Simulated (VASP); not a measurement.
# CdSe (Cadmoselite): structure and properties in VASP, part 7 of 7

How well does LDA reproduce what experiment finds for CdSe (Cadmoselite)? The cell is relaxed first, and properties follow on it. The start is a cell from a database of measured crystal structures.

VASP 6.6.1, plane waves and PAW; the level of theory is named at each step.

Still holding for the runs below: Spin-orbit coupling is off here; it would split degenerate levels, and it lifts a valence top of Se p states by about 0.1 eV.

So far, gap on the k-mesh (eV): step 2 (relaxing cell and atoms (LDA)) 0.487; step 6 (density of states (LDA)) 0.491; step 7 (vibrations at Γ (LDA)) 0.490; step 8 (independent-particle dielectric function (LDA)) 0.492; step 10 (a semilocal run for the hybrid's start) 0.480.

The database entry behind the starting cell differs from later determinations by our own check (inner coordinate of an old entry), so it need not match the best structure at ambient conditions.

## Step 12: Band structure (TB-mBJ) (continued)

Level of this step: TB-mBJ; plane waves and PAW (Cd, Se) (VASP).

OUTCAR, selected parts (step 12):

```text
   NELECT =      36.0000    total number of electrons

 E-fermi :   1.8717

 k-point     1 :       0.0000    0.0000    0.0000
  band No.  band energies     occupation
    ...
     14       0.9069      2.00000
     15       0.9069      2.00000
     16       1.5805      2.00000
     17       1.6283      2.00000
     18       1.6284      2.00000
     19       3.7310      0.00000
     20       5.0149      0.00000
     21       8.3677      0.00000
     22       8.3681      0.00000
     23       8.6013      0.00000
    ...

  Total      -62.6353151    -62.6353151    -62.7467868     -0.0000000     -0.0000000      0.0000000
  in kB     -924.1688967   -924.1688967   -925.8136345     -0.0000000     -0.0000000      0.0000000
  external PRESSURE =    -924.7171426 kB  Pullay stress =       0.0000000 kB

 POSITION                                       TOTAL-FORCE (eV/Angst)
 -----------------------------------------------------------------------------------
     -0.00000      2.45363      0.03355        -0.000000      0.000000     -0.009661
      2.12491      1.22681      3.50474         0.000000     -0.000000     -0.009661
     -0.00000      2.45363      2.63927         0.000000      0.000000      0.009661
      2.12491      1.22681      6.11047        -0.000000     -0.000000      0.009661
 -----------------------------------------------------------------------------------
    total drift:                                0.000001      0.000002     -0.023151

  FREE ENERGIE OF THE ION-ELECTRON SYSTEM (eV)
  ---------------------------------------------------
  free  energy   TOTEN  =      -188.2478577262 eV

  energy  without entropy=     -188.2478577262  energy(sigma->0) =     -188.24785773

[... 9 parts as in an earlier step ...]

[... 8 further parts left out ...]
```

This functional is a potential without an energy, so its energies, forces and stress mean nothing and are not read.

Numbers from this step:

```
SCF cycles                        : 48
bands                             : 32
irreducible k-points              : 21
Fermi energy                      : 1.872 eV
least gap on mesh and path        : 2.103 eV
least direct gap on mesh and path : 2.103 eV
```

Electronic bands along the path, in eV, zero at the valence-band top; v1 is the highest filled band, c1 the lowest empty one:

```tsv
point	v4	v3	v2	v1	c1	c2	c3	c4
Γ	-0.72	-0.05	0.00	0.00	2.10	3.39	6.74	6.74
0.53 of the way	-1.97	-1.35	-0.54	-0.40	3.81	4.51	6.08	6.76
M	-2.51	-1.77	-1.23	-0.72	4.29	4.31	5.59	7.19
0.53 of the way	-2.54	-2.08	-1.39	-1.22	5.00	5.27	5.37	7.21
K	-2.88	-1.77	-1.77	-1.58	5.08	5.74	5.74	7.89
0.47 of the way	-2.38	-1.67	-0.73	-0.67	4.28	5.20	6.10	6.14
Γ	-0.72	-0.05	0.00	0.00	2.10	3.39	6.74	6.74
0.53 of the way	-0.61	-0.61	-0.13	-0.13	2.96	3.50	6.59	6.81
A	-0.37	-0.37	-0.37	-0.37	3.56	3.56	6.81	6.81
0.53 of the way	-1.30	-1.30	-0.90	-0.90	4.44	4.44	5.91	5.91
L	-1.29	-1.29	-1.28	-1.28	4.01	4.01	5.68	5.68
0.47 of the way	-1.81	-1.81	-1.14	-1.14	4.45	4.45	6.08	6.08
H	-2.29	-2.29	-1.08	-1.08	4.78	4.78	6.69	6.69
0.53 of the way	-1.28	-1.28	-1.05	-1.05	4.77	4.77	5.88	5.88
A	-0.37	-0.37	-0.37	-0.37	3.56	3.56	6.81	6.81
jump to L	-1.29	-1.29	-1.28	-1.28	4.01	4.01	5.68	5.68
0.47 of the way	-1.99	-1.61	-1.07	-0.91	3.85	4.37	6.01	6.03
M	-2.51	-1.77	-1.23	-0.72	4.29	4.31	5.59	7.19
jump to K	-2.88	-1.77	-1.77	-1.58	5.08	5.74	5.74	7.89
0.47 of the way	-2.73	-1.78	-1.45	-1.45	5.32	5.32	5.49	7.36
H	-2.29	-2.29	-1.08	-1.08	4.78	4.78	6.69	6.69
```

Of the projections kept (Cd, Se), the largest for each band there; the rest of the weight can lie on other orbitals:

```tsv
point	v4	v3	v2	v1	c1	c2	c3	c4
Γ	Se 0.81	Se 0.82	Se 0.82	Se 0.82	Cd 0.55	Cd 0.66	Cd 0.71	Cd 0.71
M	Se 0.76	Se 0.81	Se 0.78	Se 0.81	Cd 0.54	Cd 0.68	Se 0.56	Se 0.60
K	Se 0.80	Se 0.78	Se 0.78	Se 0.77	Cd 0.61	Se 0.54	Se 0.54	Se 0.68
Γ	Se 0.81	Se 0.82	Se 0.82	Se 0.82	Cd 0.55	Cd 0.66	Cd 0.71	Cd 0.71
A	Se 0.81	Se 0.81	Se 0.81	Se 0.81	Cd 0.54	Cd 0.54	Se 0.59	Se 0.59
L	Se 0.80	Se 0.80	Se 0.80	Se 0.80	Cd 0.63	Cd 0.63	Cd 0.62	Cd 0.62
```

The gap moves by +1.61 eV against LDA.

## Step 13: Summary of results

| Property | Result |
| --- | --- |
| relaxed volume | 27.15 Å³/atom |
| relaxed conventional cell a, b, c | 4.250, 4.250, 6.942 Å; angles 90.0, 90.0, 120.0° |
| space group after relaxing, within 0.02 Å | P6_3mc (No. 186) |
| band gap | 0.490 eV, direct |
| gap among the points of the DOS mesh alone, an upper bound | 0.491 eV |
| highest zone-centre mode | 195 cm⁻¹ |
| strongest peak of ε2, mean over directions | 4.61 eV |
| band gap (LDA + SOC) | 0.365 eV, direct |
| band gap (HSE06) | 1.73 eV, direct |
| band gap (TB-mBJ) | 2.10 eV, direct |

With LDA, CdSe (Cadmoselite) relaxes to 27.15 Å³/atom in space group P6_3mc (held by the symmetry of the run) and has a direct gap of 0.490 eV (1.73 eV with HSE06). Against the listed cell the volume lies -3.4 % (a -1.2 %, c -1.1 %). Vibrations at Γ (LDA): The highest mode in this list at Γ, 194.6 cm⁻¹, is mostly motion of Se (84 % of the kinetic energy). Band structure (LDA + SOC): The path shows a direct gap of 0.37 eV (valence top at Γ, conduction bottom at Γ). Bands along the symmetry lines (HSE06): The path shows a direct gap of 1.73 eV (valence top at Γ, conduction bottom at Γ). Band structure (TB-mBJ): On this path the gap is direct, 2.10 eV, with the valence top at Γ and the conduction bottom at Γ. The other levels ran on the cell relaxed with LDA, and without spin-orbit coupling unless named. LASPH was switched on together with spin-orbit coupling, so shifts put down to the coupling hold both changes. Semilocal functionals usually underestimate gaps. Modes at Γ alone can't show that the crystal is stable at other wave vectors, and the LO-TO splitting is not included. No search among competing phases was made, and a listed structure need not be the one stable at ambient conditions. All values are for a static lattice at zero temperature.

Calculation against experiment:

```
              quantity  measured             LDA
lattice constant a (Å)    4.2996  4.250 (-1.2 %)
lattice constant c (Å)    7.0113  6.942 (-1.0 %)
```

Measured values from arxiv:1211.7126 (2012).

Verdict: The lattice constant a is off by -1.2 %: fair agreement. The lattice constant c is off by -1.0 %: fair agreement. The grades are ours: good and fair within 0.7 and 1.5 % for the lattice constant a and 0.8 and 2 % for the lattice constant c. Zero-point motion and thermal expansion are not in the computed lattice constants.

Measured cost of this study's runs, whether or not they are used above (VASP, CdSe, 4 atoms, cutoff 400 eV), all on 4 MPI ranks of Intel Xeon 6975P-C (Granite Rapids), shared host:

| run | level | k-mesh | wall time |
| --- | --- | --- | --- |
| cell relaxation | LDA | 6×6×3 | 21 s |
| cell relaxation | LDA | 6×6×4 | 6.6 s |
| SCF | LDA | 6×6×4 | 5 s |
| SCF and bands | LDA | 6×6×4 | 23 s |
| SCF and DOS | LDA | 9×9×5 | 8.2 s |
| DFPT phonons | LDA | 6×6×4 | 64 s |
| SCF and optical response | LDA | 9×9×5 | 12 s |
| SCF and bands | LDA, spin-orbit | 5×5×3 | 80 s |
| SCF | LDA | 4×4×2 | 2.4 s |
| SCF and bands | HSE06 | 4×4×2 | 4.1 min |
| SCF and bands | TB-mBJ | 6×6×4 | 52 s |

[Lines on the potential files, build, host, timing and source positions are cut from VASP's logs without a mark.]

[Logs are printed without paths, hosts, clocks, repeated set-up lines and the standing remarks that a program may print on its own settings, such as how far it seeks lower states.]

[Hosts, paths, dates, database ids (printed as entryN), source tags and the programs' standing remarks are cut or masked in the printed files.]

[A measured line is paired with the nearest computed mode of its activity, which favours agreement.]

[In band tables of VASP the shares of atoms and orbitals are scaled to a sum of 1 inside the atoms' spheres.]
